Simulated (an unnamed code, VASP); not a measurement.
# Hf3Pt7 in two plane-wave programs, part 2 of 2

Aim: how closely do two programs agree when they are given the same cell, functional and k mesh?

VASP 6.6.1 and the unnamed code.

So far: The structure; VASP: single point, PBE.

## (3) the unnamed code: single point, PBE

Level of this step: the unnamed code beside VASP: Kohn-Sham DFT, plane waves, PBE (unnamed code).

The unnamed code runs on its default PAW (the set named soft_2) files.

The same cell, functional, mesh and smearing now go to the unnamed code, which takes its cutoff from its data sets.

File input.yaml:

```yaml
crystal:
  lattice:
    - [4.00245006, 0.0, 0.0]
    - [0.0, 4.00245006, 0.0]
    - [0.0, 0.0, 23.00490012]
  atoms:
    - { symbol: Hf, position: [0.0, 0.0, 0.3260175] }
    - { symbol: Hf, position: [0.0, 0.0, 0.5012872315] }
    - { symbol: Hf, position: [0.0, 0.0, 0.6771056019] }
    - { symbol: Pt, position: [0.5, 0.5, 0.3260175] }
    - { symbol: Pt, position: [0.5, 0.0, 0.41300875] }
    - { symbol: Pt, position: [0.0, 0.5, 0.41300875] }
    - { symbol: Pt, position: [0.5, 0.5, 0.5011479879] }
    - { symbol: Pt, position: [0.5, 0.0, 0.5895390478] }
    - { symbol: Pt, position: [0.0, 0.5, 0.5895390478] }
    - { symbol: Pt, position: [0.5, 0.5, 0.6749702347] }
hamiltonian:
  xc: pbe
  pseudopotentials: { kind: paw }
kpoints:
  mp_grid: { grid: [5, 5, 1] }
scf:
  occupations: { method: methfessel_paxton, width: 0.1 }
  n_extra_bands: 6
efield:
  axis: 3
  dipole_correction: true
  ramp_width: 0.04
output:
  forces: true
  eigenvalues: true
```

Started as:

```
> dft run input.yaml --threads 4 --pin off --max-ram 9216MiB --backend cpu --events-out ev --progress --plain --runs-dir out
```

Numbers of over 12 decimals in the logs are rounded to 6 here.

The program printed:

```text
scf.n_extra_bands = 6 over 102 filled bands (N_el = 204.0): the run solves 108 bands
Engine: dft, aarch64-unknown-linux-gnu
Pseudopotentials: kind: paw
Pseudopotential: Hf, paw, valence charge 26, recommended cutoff 420 eV (normal), Hf.paw
Pseudopotential: Pt, paw, valence charge 18, recommended cutoff 420 eV (normal), Pt.paw
Functional definition: PBE
  parameter kappa = 0.804
  parameter beta = 0.066725
  exchange = pbe_x(kappa = kappa, mu = beta*pi^2/3)
  correlation = pbe_c(beta = beta)
Crystal: 10 atoms, lattice volume = 368.529 Å³
Basis set: ecut = 420 eV, 7181 PW (Γ), exchange–correlation on 54×54×320 points (8 copies of the dense FFT grid, shifted against one another)
Bands: 108, of which v1, the nominal top of the filled ones, is band 102 counted from 1 (101 counted from 0)
Symmetry: 8 space group operations
Space group: P4mm (ITA 99), of the structure as read, at distance tolerance 7.2e-5 Å
k-points: 6 of 25
Non-local potential: Hf, projectors of the file, l = 0: 3, l = 1: 2, l = 2: 2, l = 3: 3
Non-local potential: Pt, projectors of the file, l = 0: 3, l = 1: 2, l = 2: 2, l = 3: 1
PAW form: soft (Blöchl's): semilocal exchange-correlation on the pseudo side does not see the compensation charge
PAW one-centre angular grid: Hf, 590 points (default); XC on 64 Gauss nodes
PAW one-centre angular grid: Pt, 590 points (default); XC on 64 Gauss nodes
Initial density: superposition of atomic densities (neutral atoms: chi_scale 0, normalization atom), corrected by the library's trained network
Initial wavefunctions: pseudopotential atomic-orbital guess
Functional: x = pbe(κ = 0.804, μ = 0.219515), c = pbe(β = 0.066725)
SCF iter   1: F=—  HF=-134832.171010 eV  |F-HF|=—  |Δ(HF+E_count)|=         —  Δρ=4.01e-3  dr2=3.43e-1  ethr=1.77e-3  p=0.004 e·Å  D=2.15e-3 V/Å  ΔV_dip=-0.05 eV  dr2_dipole=1.25e-4  V_vac-E_F(+/−)=4.52/4.57 eV  ⟨swp⟩=6.7  Hψ=2380  notcnv=0
efield: sawtooth ramp at fractional position 0.9816 (placed from the atoms, in the widest stretch of the axis that holds none; the zero of the levels goes with the place), width 0.0400; the density the first Hamiltonian is built on has a dipole p = 0.004 e·Å; the dipole correction subtracts the counter field D = 2.15e-3 V/Å, which shifts the + side's vacuum level by -0.05 eV against the − side's; the planar-averaged density in the ramp window peaks in size at 9.9e-5 e/Å³
preconditioner: auto → LDOS  [insulator: Δε(μ)=0.208 eV  Ē_g=11.085 eV  σ=0.100 eV  W_gap=0.70  n_scr=98 (ndim 8)  ℏωp=23.0 eV  f_vac=0.500  D(μ)=2.56/eV (n_scr^D=8)  ε∞_Penn≈5.3  β→1.0]
SCF iter   2: F=—  HF=-134832.270956 eV  |F-HF|=—  |Δ(HF+E_count)|=   9.99e-2  S|Δr|=    0.00e0  Δρ=6.83e-3  dr2=1.50e0  ethr=1.68e-4  p=0.012 e·Å  D=5.65e-3 V/Å  ΔV_dip=-0.13 eV  dr2_dipole=3.69e-3  V_vac-E_F(+/−)=4.55/4.68 eV  ⟨swp⟩=2.3  Hψ=1181  notcnv=0  defer=5
SCF iter   3: F=—  HF=-134832.159813 eV  |F-HF|=—  |Δ(HF+E_count)|=   1.11e-1  S|Δr|=    0.00e0  Δρ=1.75e-3  dr2=4.97e-2  ethr=1.68e-4  p=0.008 e·Å  D=4.03e-3 V/Å  ΔV_dip=-0.09 eV  dr2_dipole=3.38e-5  V_vac-E_F(+/−)=4.51/4.61 eV  ⟨swp⟩=2.3  Hψ=1074  notcnv=0  defer=4
SCF iter   4: F=—  HF=-134832.151034 eV  |F-HF|=—  |Δ(HF+E_count)|=   8.78e-3  S|Δr|=    0.00e0  Δρ=3.49e-4  dr2=2.12e-3  ethr=2.43e-5  p=0.008 e·Å  D=3.71e-3 V/Å  ΔV_dip=-0.09 eV  dr2_dipole=5.76e-5  V_vac-E_F(+/−)=4.51/4.59 eV  ⟨swp⟩=2.2  Hψ=1131  notcnv=0  defer=3
SCF iter   5: F=—  HF=-134832.151263 eV  |F-HF|=—  |Δ(HF+E_count)|=   2.29e-4  S|Δr|=    0.00e0  Δρ=2.70e-4  dr2=7.35e-4  ethr=1.04e-6  p=0.008 e·Å  D=3.84e-3 V/Å  ΔV_dip=-0.09 eV  dr2_dipole=1.51e-5  V_vac-E_F(+/−)=4.51/4.60 eV  ⟨swp⟩=2.3  Hψ=1171  notcnv=0  defer=3
SCF iter   6: F=—  HF=-134832.151171 eV  |F-HF|=—  |Δ(HF+E_count)|=   9.18e-5  S|Δr|=    0.00e0  Δρ=7.73e-5  dr2=3.85e-5  ethr=3.60e-7  p=0.008 e·Å  D=3.83e-3 V/Å  ΔV_dip=-0.09 eV  dr2_dipole=4.35e-6  V_vac-E_F(+/−)=4.51/4.60 eV  ⟨swp⟩=2.7  Hψ=938  notcnv=0  defer=3
SCF iter   7: F=—  HF=-134832.151826 eV  |F-HF|=—  |Δ(HF+E_count)|=   6.55e-4  S|Δr|=    0.00e0  Δρ=3.92e-5  dr2=1.26e-5  ethr=1.89e-8  p=0.008 e·Å  D=3.82e-3 V/Å  ΔV_dip=-0.09 eV  dr2_dipole=7.05e-7  V_vac-E_F(+/−)=4.51/4.60 eV  ⟨swp⟩=2.8  Hψ=1205  notcnv=0  defer=3
SCF iter   8: F=—  HF=-134832.151827 eV  |F-HF|=—  |Δ(HF+E_count)|=   7.71e-7  S|Δr|=    0.00e0  Δρ=1.54e-5  dr2=1.46e-6  ethr=6.19e-9  p=0.008 e·Å  D=3.82e-3 V/Å  ΔV_dip=-0.09 eV  dr2_dipole=1.28e-7  V_vac-E_F(+/−)=4.51/4.60 eV  ⟨swp⟩=2.2  Hψ=928  notcnv=0  defer=3
SCF iter   9: F=—  HF=-134832.151827 eV  |F-HF|=—  |Δ(HF+E_count)|=   4.78e-7  S|Δr|=    0.00e0  Δρ=5.99e-6  dr2=2.02e-7  ethr=7.15e-10  p=0.008 e·Å  D=3.82e-3 V/Å  ΔV_dip=-0.09 eV  dr2_dipole=6.31e-9  V_vac-E_F(+/−)=4.51/4.60 eV  ⟨swp⟩=3.0  Hψ=1018  notcnv=0  defer=3
SCF iter  10: F=-134832.151827 eV  HF=-134832.151827 eV  |F-HF|=2.76e-9  |Δ(HF+E_count)|=   2.16e-7  S|Δr|=    0.00e0  Δρ=2.94e-6  dr2=4.90e-8  ethr=4.90e-11  p=0.008 e·Å  D=3.82e-3 V/Å  ΔV_dip=-0.09 eV  dr2_dipole=1.05e-10  V_vac-E_F(+/−)=4.51/4.60 eV  ⟨swp⟩=10.5  Hψ=2782  notcnv=0
SCF 1 converged in 10 iterations: F = -134832.151827 eV  dr2 = 4.90e-8
  greatest PAW one-centre occupation: 1.000 electrons in one spin orbital (limit 2), on the Pt atom at site 9 (counted from 0), in its partial waves of l = 0
SCF converged after 10 iterations
Stability not checked: this state was not tested for a lower state beside it, because cold or Methfessel-Paxton smearing, or corrected tetrahedra, fill the levels in a way that the test cannot read (fill_not_monotonic; see scf.lower_state_search)
Free energy (F): -134832.151827 eV
Harris-Foulkes:  -134832.151827 eV  (|F-HF|=2.76e-9)
Internal energy: -134832.151330 eV  (E = F + TS)
E sigma→0 (E₀):  -134832.151703 eV
Entropy (-TS):   -0.000497 eV (-0.050 meV/atom)
Fermi energy:    8.167897 eV
Dipole field:    D = 0.003814 V/Å  (p = 0.007768 e·Å, saw-weighted, corrected)
Work function:   Φ+ = 4.5095 eV   Φ− = 4.5973 eV
Levels:          The Fermi level and band energies are counted from a zero that moves with the ramp; work functions are not
--- Per-component energies (eV) ---
  E_band       = -3764.854977
  E_kinetic    = 5728.746739
  E_local      = -306310.599615  (includes V_loc(G=0)·N_el)
  E_nonlocal   = -2339.056867
  E_hartree    = 149912.365969
  E_xc         = -2733.536928
  E_vxc        = -2919.223457  (∫ρ·V_xc dr)
  E_paw        = -86958.858539  (= ΣΔE_a)
  E_vpaw       = 2250.562347  (= ΣTr[D̂ρ^β])
  E_aug_tail   = 0.001495  (compensation charges beyond the density's cutoff)
  E_efield     = 0.000015  (sawtooth field / dipole correction)
  E_vefield    = 0.006498  (∫n·V_field dr)
  E_ewald      = 107868.786400
  E_smearing   = -0.000497  (= −TS)
  E_closure    = 0.000000  (closes the sum)
  Σ components = -134832.151827   (vs F -134832.151827, Δ=0.00e0)
--- Forces (eV/Å), atoms counted from 1 ---
  atom   1  Hf    -0.00000000     0.00000000    -0.40708780
  atom   2  Hf    -0.00000000     0.00000000     0.00276682
  atom   3  Hf    -0.00000000     0.00000000     0.26407286
  atom   4  Pt    -0.00000000     0.00000000     0.27119390
  atom   5  Pt    -0.00000000     0.00000000    -0.04616704
  atom   6  Pt     0.00000000     0.00000000    -0.04616704
  atom   7  Pt     0.00000000     0.00000000     0.02357297
  atom   8  Pt     0.00000000     0.00000000    -0.04588712
  atom   9  Pt    -0.00000000     0.00000000    -0.04588712
  atom  10  Pt     0.00000000     0.00000000     0.02954911
  max |Σ_I F_I| component: 4.05e-5 eV/Å
--- Band table (eV; the first three rows and the last of 6) ---
  k-point 0: bands = [... 98 lower, 7.8523, 7.8541, 7.8786, 8.9408, 8.9408, 9.0895, 9.6022, 9.6356, ... 2 higher]
  k-point 1: bands = [... 98 lower, 6.9978, 7.3682, 7.4900, 8.5101, 8.7070, 9.1676, 9.3212, 9.5826, ... 2 higher]
  k-point 2: bands = [... 98 lower, 6.4417, 6.4928, 7.2151, 7.4417, 7.4929, 8.8438, 8.9330, 9.1283, ... 2 higher]
  k-point 5: bands = [... 98 lower, 6.8833, 7.0713, 7.3943, 8.2629, 8.4930, 8.5914, 8.9944, 9.0502, ... 2 higher]
```

The job ended after 14 s (4 threads of Arm Neoverse N1, shared host; peak memory 1.1 GiB; 51 s of CPU time).

Reading the cycles: dr2 is the Hartree energy of the density residual (eV), the measure of convergence; HF is the Harris–Foulkes estimate of the energy, which meets the free energy F at convergence.

## (4) Comparison

Known differences besides the PAW data sets themselves: the data sets hold 204 valence electrons in the unnamed code (default PAW (the set named soft_2) files) and 82 in VASP; the cutoff is 420 eV in the unnamed code and 300 eV in VASP (PREC = Normal); VASP leaves aspherical gradient terms in its spheres out (LASPH is not set), the unnamed code keeps them. Total energies have different zeros and are not compared.

Compared:

```csv
quantity,unnamed code,VASP,difference
"work function, lower of the two faces (eV)",4.51,4.51,0.00
"work function, higher of the two faces (eV)",4.60,4.60,0.00
```

Forces (eV/Å; atoms numbered as in POSCAR):

```csv
atom,"unnamed code x, y, z","VASP x, y, z"
Hf1,"0.000, 0.000, -0.407","0.000, 0.000, -0.150"
Hf2,"0.000, 0.000, 0.003","0.000, 0.000, 0.003"
Hf3,"0.000, 0.000, 0.264","0.000, 0.000, 0.007"
Pt4,"0.000, 0.000, 0.271","0.000, 0.000, 0.291"
Pt5,"0.000, 0.000, -0.046","0.000, 0.000, -0.081"
Pt6,"0.000, 0.000, -0.046","0.000, 0.000, -0.081"
Pt7,"0.000, 0.000, 0.024","0.000, 0.000, 0.023"
Pt8,"0.000, 0.000, -0.046","0.000, 0.000, -0.013"
Pt9,"0.000, 0.000, -0.046","0.000, 0.000, -0.013"
Pt10,"0.000, 0.000, 0.030","0.000, 0.000, 0.013"
```

The forces differ by 68 meV/Å r.m.s., which is 106.6 % of the r.m.s. force of 0.06 eV/Å (both taken over all components).

## (5) Looking for the cause

The difference is large enough to ask for its cause, so further runs change the set-up of one program at a time, as the table lists.

```csv
run,r.m.s. force difference (meV/Å)
as above,68
The unnamed code's larger PAW set (cutoff 900 eV),69
```

The further unnamed-code run took 49 s on 4 threads of Arm Neoverse N1, shared host.

## (6) Summary of results

```
r.m.s. force difference (single point, PBE) : 68 meV/Å
```

What this shows: The r.m.s. force difference is 68 meV/Å (single point, PBE), beyond the 12 meV/Å picked in this series as the mark of a large difference. For single point, PBE: no further run halves the r.m.s. force difference; only the unnamed code's side was varied. 1 further run on this material is not shown. How closely two codes agree says nothing of how well the functional describes the real material.

[Lines on the potential files, build, host, timing and source positions are cut from VASP's logs without a mark.]

[Logs are printed without paths, hosts, clocks, repeated set-up lines and the standing remarks that a program may print on its own settings, such as how far it seeks lower states.]

[Hosts, paths, dates, database ids (printed as entryN), source tags and the programs' standing remarks are cut or masked in the printed files.]
